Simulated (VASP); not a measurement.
A run of VASP 6.6.1:

INCAR

```
SYSTEM = BaZn
PREC = Accurate
ENCUT = 520
EDIFF = 1E-6
ISMEAR = 0
SIGMA = 0.0036
LREAL = .False.
LASPH = .True.
NELM = 100
ALGO = Normal
ISIF = 2
LWAVE = .False.
LCHARG = .True.
GGA = PE
LELF = .True.
LVHAR = .True.
NBANDS = 18
NELECT = 22.5
```

File KPOINTS:

```
regular mesh
0
Gamma
  4 4 4
  0 0 0
```

File POSCAR:

```
BaZn
1.0
    4.0785133400      0.0000000000      0.0000000000
    0.0000000000      4.0785133400      0.0000000000
    0.0000000000      0.0000000000      4.0785133400
Ba Zn
1 1
Direct
    0.0000000000      0.0000000000      0.0000000000
    0.5000000000      0.5000000000      0.5000000000
```

Potentials or basis: VASP PAW PBE potentials, release 64 (Ba_sv, Zn).

Launch:

```console
$ cat potpaw_PBE.64/Ba_sv/POTCAR potpaw_PBE.64/Zn/POTCAR > POTCAR
$ mpirun -np 1 vasp_std > vasp.out
```

Hardware: 1 thread of AMD EPYC 9R45 (Zen 5), with other jobs on the host.

**Question.** How long does it take, and how much memory?

**Answer.** Wall time 7.7 s on 1 thread of AMD EPYC 9R45 (Zen 5) (shared host), peak memory 0.13 GiB. Counts: scf iterations 12, k points 10.
